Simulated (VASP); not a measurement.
## Bi2S2O: the band gap, functional by functional

How does the band gap of Bi2S2O depend on the functional? The starting structure is a cell with measured lattice constants from the literature and the atomic positions of a computed structure of the Materials Project. The atoms were first relaxed with LDA in that cell, in a run that isn't shown, and the relaxed structure is the one below. Meshes and data sets differ where the inputs say so.

Calculated with VASP 6.6.1; Kohn-Sham DFT with plane waves and PAW; LDA, PBE, r2SCAN, TB-mBJ, LDA + spin-orbit coupling, r2SCAN + spin-orbit coupling and TB-mBJ + spin-orbit coupling.

### Step 1. Starting point

The structure is tetragonal, space group P4/nmm (No. 129). Conventional cell: a = 3.961 Å, b = 3.961 Å, c = 13.802 Å, α = 90.00°, β = 90.00°, γ = 90.00°. Bi has 4 O at 2.34 Å and 4 S at 3.10 Å nearest. Nearest to Bi lie 5 S at 2.51 to 2.82 Å. S has 5 Bi at 2.51 to 3.10 Å nearest. Nearest to S lie 4 Bi at 2.82 Å. O has 4 Bi at 2.34 Å nearest. Farther neighbours and most contacts between anions are not listed.

Structure file:

```cif
data_structure
_symmetry_space_group_name_H-M 'P 1'
_symmetry_Int_Tables_number 1
_cell_length_a 3.9609
_cell_length_b 3.9609
_cell_length_c 13.8024
_cell_angle_alpha 90.000
_cell_angle_beta 90.000
_cell_angle_gamma 90.000
_cell_volume 216.54
loop_
_atom_site_label
_atom_site_type_symbol
_atom_site_fract_x
_atom_site_fract_y
_atom_site_fract_z
_atom_site_occupancy
Bi1 Bi 0.00000 0.50000 0.41010 1
Bi2 Bi 0.50000 0.00000 0.58990 1
Bi3 Bi 0.50000 0.00000 0.13220 1
Bi4 Bi 0.00000 0.50000 0.86780 1
S5 S 0.50000 0.00000 0.31413 1
S6 S 0.00000 0.50000 0.68587 1
S7 S 0.00000 0.50000 0.10583 1
S8 S 0.50000 0.00000 0.89417 1
O9 O 0.50000 0.50000 0.50000 1
O10 O 0.00000 0.00000 0.50000 1
```

### Step 2. Bands with LDA

LDA, the lowest rung, knows the local density alone.

File INCAR:

```
SYSTEM = Bi2S2O
PREC = Accurate
ENCUT = 460
EDIFF = 1E-06
NELM = 100
ISMEAR = 0
SIGMA = 0.03
LREAL = .FALSE.
ALGO = Normal
GGA = CA
NBANDS = 73
LORBIT = 11
LWAVE = .FALSE.
LCHARG = .FALSE.
KPAR = 8
NCORE = 2
LASPH = .TRUE.
```

File POSCAR:

```
Bi2S2O
1.0
    3.9609000000      0.0000000000      0.0000000000
    0.0000000000      3.9609000000      0.0000000000
    0.0000000000      0.0000000000     13.8024000000
Bi S O
4 4 2
Direct
    0.0000000000      0.5000000000      0.4101039799
    0.5000000000      0.0000000000      0.5898960201
    0.5000000000      0.0000000000      0.1322011462
    0.0000000000      0.5000000000      0.8677988538
    0.5000000000      0.0000000000      0.3141311140
    0.0000000000      0.5000000000      0.6858688860
    0.0000000000      0.5000000000      0.1058288057
    0.5000000000      0.0000000000      0.8941711943
    0.5000000000      0.5000000000      0.5000000000
    0.0000000000      0.0000000000      0.5000000000
```

File KPOINTS:

```
Automatic mesh
0
Gamma
6 6 2
0 0 0
```

File KPOINTS_OPT:

```
Line mode
8
Line-mode
Reciprocal
  0.00000000   0.00000000   0.00000000 GAMMA
  0.00000000   0.50000000   0.00000000 X

  0.00000000   0.50000000   0.00000000 X
  0.50000000   0.50000000   0.00000000 M

  0.50000000   0.50000000   0.00000000 M
  0.00000000   0.00000000   0.00000000 GAMMA

  0.00000000   0.00000000   0.00000000 GAMMA
  0.00000000   0.00000000   0.50000000 Z

  0.00000000   0.00000000   0.50000000 Z
  0.00000000   0.50000000   0.50000000 R

  0.00000000   0.50000000   0.50000000 R
  0.50000000   0.50000000   0.50000000 A

  0.50000000   0.50000000   0.50000000 A
  0.00000000   0.00000000   0.50000000 Z

  0.00000000   0.50000000   0.00000000 X
  0.00000000   0.50000000   0.50000000 R

  0.50000000   0.50000000   0.00000000 M
  0.50000000   0.50000000   0.50000000 A
```

The projector-augmented-wave data sets are Bi_d, S and O (LDA family, release 64).

Started as:

```bash
mpirun -np 16 vasp_std
```

The log of the run:

```text
[banner, memory and clock lines left out]
running   16 mpi-ranks, on    1 nodes
 distrk:  each k-point on    2 cores,    8 groups
 distr:  one band on    2 cores,    1 groups

 POSCAR found type information on POSCAR BiS O
 POSCAR found :  3 types and      10 ions
 LDA part: xc-table for (Slater(with rela. corr.)+CA(PZ))
 , standard interpolation
 POSCAR, INCAR and KPOINTS ok, starting setup
 FFT: planning ... GRIDC
 FFT: planning ... GRID_SOFT
 FFT: planning ... GRID
 WAVECAR not read
 entering main loop
       N       E                     dE             d eps       ncg     rms          rms(c)
DAV:   1     0.108898732645E+04    0.10890E+04   -0.41267E+04  2928   0.137E+03
DAV:   2     0.120525512093E+03   -0.96846E+03   -0.90660E+03  2960   0.399E+02
DAV:   3    -0.495930904937E+02   -0.17012E+03   -0.16049E+03  3402   0.176E+02
DAV:   4    -0.608102531611E+02   -0.11217E+02   -0.11026E+02  3488   0.457E+01
DAV:   5    -0.612557005738E+02   -0.44545E+00   -0.44500E+00  3687   0.930E+00    0.149E+01
DAV:   6    -0.556743144169E+02    0.55814E+01   -0.13170E+01  4159   0.256E+01    0.821E+00
DAV:   7    -0.554801171288E+02    0.19420E+00   -0.32323E+00  3408   0.692E+00    0.540E+00
DAV:   8    -0.554395407100E+02    0.40576E-01   -0.82602E-01  3502   0.292E+00    0.153E+00
DAV:   9    -0.554315368974E+02    0.80038E-02   -0.47530E-02  4088   0.107E+00    0.299E-01
DAV:  10    -0.554310943763E+02    0.44252E-03   -0.11086E-02  3599   0.497E-01    0.140E-01
DAV:  11    -0.554310417058E+02    0.52671E-04   -0.99619E-04  3904   0.123E-01    0.620E-02
DAV:  12    -0.554310506505E+02   -0.89447E-05   -0.20611E-04  3671   0.498E-02    0.238E-02
DAV:  13    -0.554310478692E+02    0.27813E-05   -0.20908E-05  3040   0.168E-02    0.108E-02
DAV:  14    -0.554310477751E+02    0.94042E-07   -0.40813E-06  3015   0.789E-03
   1 F= -.55431048E+02 E0= -.55431048E+02  d E =-.166241E-24
 Start KPOINTS_OPT (optional k-point list driver)
k-point batch [1-20\72]
       N       E                     dE             ncg
DAV:   1     0.863011600544E+04   -0.33187E+05     2928
DAV:   2    -0.104284149759E+05   -0.19059E+05     2944
DAV:   3    -0.137135973693E+05   -0.32852E+04     3413
DAV:   4    -0.139226909040E+05   -0.20909E+03     3472
DAV:   5    -0.139308692835E+05   -0.81784E+01     3832
DAV:   6    -0.139311539885E+05   -0.28471E+00     4256
DAV:   7    -0.139311593605E+05   -0.53720E-02     4096
DAV:   8    -0.139311594826E+05   -0.12217E-03     4264
DAV:   9    -0.139311594846E+05   -0.19320E-05     2512
DAV:  10    -0.139311594849E+05   -0.33698E-06     2040
[...]
k-point batch [61-72\72]
       N       E                     dE             ncg
DAV:   1     0.169863886007E+05   -0.29832E+05     1776
DAV:   2     0.559460139267E+04   -0.11392E+05     1776
DAV:   3     0.367303231499E+04   -0.19216E+04     2078
DAV:   4     0.355420553903E+04   -0.11883E+03     2088
DAV:   5     0.354944295191E+04   -0.47626E+01     2400
DAV:   6     0.354931198361E+04   -0.13097E+00     2520
DAV:   7     0.354930935371E+04   -0.26299E-02     2576
DAV:   8     0.354930929558E+04   -0.58134E-04     2503
DAV:   9     0.354930929443E+04   -0.11502E-05     1568
DAV:  10     0.354930929424E+04   -0.18727E-06     1278
```

Elapsed: 90 s, on 16 MPI ranks of AMD EPYC 7R43, shared host; peak memory 4.8 GiB.

Lines that name or quote the potential files are left out of all logs, and their timing lines are given in words.

OUTCAR, selected parts (step 2):

```text
ion  position               nearest neighbor table
   1  0.000  0.500  0.410-   9 2.34  10 2.34  10 2.34   9 2.34   5 3.10   5 3.10   5 3.10   5 3.10
                             2 3.74   2 3.74   2 3.74   2 3.74
   2  0.500  0.000  0.590-   9 2.34  10 2.34   9 2.34  10 2.34   6 3.10   6 3.10   6 3.10   6 3.10
                             1 3.74   1 3.74   1 3.74   1 3.74
   3  0.500  0.000  0.132-   5 2.51   7 2.82   7 2.82   7 2.82   7 2.82   8 3.29
   4  0.000  0.500  0.868-   6 2.51   8 2.82   8 2.82   8 2.82   8 2.82   7 3.29
   5  0.500  0.000  0.314-   3 2.51   1 3.10   1 3.10   1 3.10   1 3.10
   6  0.000  0.500  0.686-   4 2.51   2 3.10   2 3.10   2 3.10   2 3.10
   7  0.000  0.500  0.106-   3 2.82   3 2.82   3 2.82   3 2.82   4 3.29
   8  0.500  0.000  0.894-   4 2.82   4 2.82   4 2.82   4 2.82   3 3.29
   9  0.500  0.500  0.500-   1 2.34   2 2.34   2 2.34   1 2.34
  10  0.000  0.000  0.500-   1 2.34   2 2.34   1 2.34   2 2.34

  LATTYP: Found a simple tetragonal cell.
 ALAT       =     3.9609000000
 C/A-ratio  =     3.4846625767

 Subroutine GETGRP returns: Found 16 space group operations
 (whereof  8 operations were pure point group operations)

The static configuration has the point symmetry D_2d.
 The point group associated with its full space group is D_4h.

 Found     20 irreducible k-points:

   k-points           NKPTS =     20   k-points in BZ     NKDIM =     20   number of bands    NBANDS=     73

   dimension x,y,z NGX =    28 NGY =   28 NGZ =   98
   dimension x,y,z NGXF=    56 NGYF=   56 NGZF=  196

   ENCUT  =  460.0 eV  33.81 Ry    5.81 a.u.   6.93  6.93 24.14*2*pi/ulx,y,z

   NELECT =      96.0000    total number of electrons

 k-points in reciprocal lattice and weights: Automatic mesh
   0.00000000  0.00000000  0.00000000       0.014
   0.16666667  0.00000000  0.00000000       0.056
   0.33333333  0.00000000  0.00000000       0.056
   0.50000000  0.00000000  0.00000000       0.028
   0.16666667  0.16666667  0.00000000       0.056
   0.33333333  0.16666667  0.00000000       0.111
   0.50000000  0.16666667  0.00000000       0.056
   0.33333333  0.33333333  0.00000000       0.056
   0.50000000  0.33333333  0.00000000       0.056
[...]
0.50000000  0.33333333  0.50000000       0.056
   0.50000000  0.50000000  0.50000000       0.014

 average (electrostatic) potential at core
       1-104.9037       2-104.9037       3-105.2330       4-105.2330       5 -85.1306
       6 -85.1306       7 -85.7214       8 -85.7214       9 -70.0119      10 -70.0119

 E-fermi :   5.8483

 k-point     1 :       0.0000    0.0000    0.0000
  band No.  band energies     occupation
    ...
     44       4.4649      2.00000
     45       4.6388      2.00000
     46       4.8032      2.00000
     47       4.8741      2.00000
     48       4.8741      2.00000
     49       6.9586      0.00000
     50       7.7251      0.00000
     51       9.5190      0.00000
     52       9.6603      0.00000
     53       9.6603      0.00000
    ...

 k-point     2 :       0.1667    0.0000    0.0000
  band No.  band energies     occupation
    ...
     44       4.5736      2.00000
     45       4.6193      2.00000
     46       4.7916      2.00000
     47       4.9268      2.00000
     48       4.9284      2.00000
     49       7.8448      0.00000
     50       8.2110      0.00000
     51       8.8757      0.00000
     52       9.0662      0.00000
     53       9.2784      0.00000
    ...

 k-point     3 :       0.3333    0.0000    0.0000
  band No.  band energies     occupation
    ...
     44       4.7902      2.00000
     45       4.8753      2.00000
     46       4.9984      2.00000
     47       5.1494      2.00000
     48       5.2409      2.00000
     49       7.3464      0.00000
     50       7.6518      0.00000
     51       7.7402      0.00000
     52       8.0622      0.00000
     53       8.5085      0.00000
    ...

  Total       -4.5323567     -4.5323567     -2.4675402      0.0000000      0.0000000      0.0000000
  in kB      -33.5345360    -33.5345360    -18.2571274      0.0000000      0.0000000      0.0000000
  external PRESSURE =     -28.4420664 kB  Pullay stress =       0.0000000 kB

  energy-cutoff  :      460.00
  volume of cell :      216.54
      direct lattice vectors                 reciprocal lattice vectors
     3.960900000  0.000000000  0.000000000     0.252467873  0.000000000  0.000000000
     0.000000000  3.960900000  0.000000000     0.000000000  0.252467873  0.000000000
     0.000000000  0.000000000 13.802400000     0.000000000  0.000000000  0.072451168

 POSITION                                       TOTAL-FORCE (eV/Angst)
 -----------------------------------------------------------------------------------
      0.00000      1.98045      5.66042        -0.000000      0.000000     -0.005613
      1.98045      0.00000      8.14198        -0.000000      0.000000      0.005613
      1.98045      0.00000      1.82469        -0.000000      0.000000      0.012838
      0.00000      1.98045     11.97771        -0.000000      0.000000     -0.012838
      1.98045      0.00000      4.33576        -0.000000     -0.000000      0.008611
      0.00000      1.98045      9.46664        -0.000000      0.000000     -0.008611
      0.00000      1.98045      1.46069        -0.000000      0.000000      0.005961
      1.98045      0.00000     12.34171         0.000000     -0.000000     -0.005961
      1.98045      1.98045      6.90120         0.000000     -0.000000      0.000000
      0.00000      0.00000      6.90120        -0.000000      0.000000      0.000000
 -----------------------------------------------------------------------------------
    total drift:                                0.000000      0.000000     -0.000000

  FREE ENERGIE OF THE ION-ELECTRON SYSTEM (eV)
  ---------------------------------------------------
  free  energy   TOTEN  =       -55.4310477751 eV

  energy  without entropy=      -55.4310477751  energy(sigma->0) =      -55.43104778

 total charge
# of ion       s       p       d       tot
------------------------------------------
    1        1.637   0.877  10.010  12.524
    2        1.637   0.877  10.010  12.524
    3        1.612   1.078   9.977  12.667
    4        1.612   1.078   9.977  12.667
    5        1.351   2.339   0.000   3.690
    6        1.351   2.339   0.000   3.690
    7        1.358   2.315   0.000   3.673
    8        1.358   2.315   0.000   3.673
    9        1.575   3.380   0.000   4.955
   10        1.575   3.380   0.000   4.955
--------------------------------------------------
tot         15.066  19.979  39.973  75.018

[... 3 further parts left out ...]
```

Spin-orbit coupling is off here; with elements this heavy it can split and shift levels by tenths of an eV, and by up to about 1 eV where a band edge is a 6p state. At this level the cell is under a tension of 2.8 GPa, so at these settings it is away from equilibrium.

LDA gives a direct gap of 0.911 eV.

### Step 3. Bands with PBE

PBE, the usual starting point, adds the gradient of the density.

Changes to INCAR since step 2:

```diff
@@ -9,3 +9,3 @@
 ALGO = Normal
-GGA = CA
+GGA = PE
 NBANDS = 73
```

POSCAR is that of step 2.

KPOINTS is that of step 2.

KPOINTS_OPT is that of step 2.

The projector-augmented-wave data sets are Bi_d, S and O (PBE family, release 64).

Started as:

```bash
mpirun -np 16 vasp_std
```

The log of the run:

```text
[banner, memory and clock lines left out]
running   16 mpi-ranks, on    1 nodes
[...]
LDA part: xc-table for (Slater+PW92), standard interpolation
 POSCAR, INCAR and KPOINTS ok, starting setup
[...]
entering main loop
       N       E                     dE             d eps       ncg     rms          rms(c)
DAV:   1     0.109901562409E+04    0.10990E+04   -0.41332E+04  2936   0.137E+03
DAV:   2     0.128846202790E+03   -0.97017E+03   -0.90899E+03  2952   0.400E+02
DAV:   3    -0.427617179930E+02   -0.17161E+03   -0.16187E+03  3393   0.176E+02
DAV:   4    -0.540791095629E+02   -0.11317E+02   -0.11127E+02  3488   0.459E+01
[...]
DAV:  12    -0.485094803416E+02   -0.13042E-03   -0.35233E-04  3487   0.662E-02    0.302E-02
DAV:  13    -0.485094874228E+02   -0.70812E-05   -0.27785E-05  3544   0.202E-02    0.164E-02
DAV:  14    -0.485094872628E+02    0.15998E-06   -0.60067E-06  3063   0.101E-02
   1 F= -.48509487E+02 E0= -.48509487E+02  d E =-.141242E-28
 Start KPOINTS_OPT (optional k-point list driver)
k-point batch [1-20\72]
       N       E                     dE             ncg
DAV:   1     0.906290065625E+04   -0.32754E+05     2928
DAV:   2    -0.100564535067E+05   -0.19119E+05     2960
DAV:   3    -0.133571838941E+05   -0.33007E+04     3405
DAV:   4    -0.135650736074E+05   -0.20789E+03     3464
[...]
DAV:   8    -0.135734135326E+05   -0.12469E-03     4248
DAV:   9    -0.135734135345E+05   -0.18797E-05     2536
DAV:  10    -0.135734135348E+05   -0.32177E-06     2080
[...]
k-point batch [61-72\72]
       N       E                     dE             ncg
DAV:   1     0.172523269433E+05   -0.29566E+05     1776
DAV:   2     0.581641092884E+04   -0.11436E+05     1792
DAV:   3     0.388704519937E+04   -0.19294E+04     2078
DAV:   4     0.376985264069E+04   -0.11719E+03     2088
DAV:   5     0.376519985548E+04   -0.46528E+01     2368
DAV:   6     0.376506255403E+04   -0.13730E+00     2536
DAV:   7     0.376506046814E+04   -0.20859E-02     2520
DAV:   8     0.376506040617E+04   -0.61964E-04     2552
DAV:   9     0.376506040529E+04   -0.88502E-06     1544
```

The job ended after 88 s (16 MPI ranks; peak memory 5.2 GiB; 23 min of CPU time).

From OUTCAR (step 3):

```text
  Total        3.2776572      3.2776572      4.5267077      0.0000000      0.0000000      0.0000000
  in kB       24.2511174     24.2511174     33.4927396      0.0000000      0.0000000      0.0000000
  external PRESSURE =      27.3316581 kB  Pullay stress =       0.0000000 kB

 POSITION                                       TOTAL-FORCE (eV/Angst)
 -----------------------------------------------------------------------------------
      0.00000      1.98045      5.66042        -0.000000      0.000000     -0.441842
      1.98045      0.00000      8.14198         0.000000      0.000000      0.441842
      1.98045      0.00000      1.82469         0.000000      0.000000     -0.052768
      0.00000      1.98045     11.97771        -0.000000      0.000000      0.052768
      1.98045      0.00000      4.33576        -0.000000     -0.000000     -0.031269
      0.00000      1.98045      9.46664        -0.000000      0.000000      0.031269
      0.00000      1.98045      1.46069         0.000000      0.000000      0.001289
      1.98045      0.00000     12.34171        -0.000000      0.000000     -0.001289
      1.98045      1.98045      6.90120        -0.000000      0.000000      0.000000
      0.00000      0.00000      6.90120        -0.000000     -0.000000      0.000000
 -----------------------------------------------------------------------------------
    total drift:                                0.000000      0.000000     -0.000000

  FREE ENERGIE OF THE ION-ELECTRON SYSTEM (eV)
  ---------------------------------------------------
  free  energy   TOTEN  =       -48.5094872628 eV

  energy  without entropy=      -48.5094872628  energy(sigma->0) =      -48.50948726

[... 2 parts as in an earlier step ...]

[... 1 further part left out ...]
[key lines of the parts left out:]
E-fermi :   6.0784
```

The log as kept lacks single lines of electronic cycles.

PBE gives a direct gap of 0.993 eV. The least gap is +0.082 eV from that of LDA.

(Continued in part 2 of 3.)

[Lines on the potential files, build, host, timing and source positions are cut from VASP's logs without a mark.]

[Logs are printed without paths, hosts, clocks, repeated set-up lines and the standing remarks that a program may print on its own settings, such as how far it seeks lower states.]

[Hosts, paths, dates, database ids (printed as entryN), source tags and the programs' standing remarks are cut or masked in the printed files.]
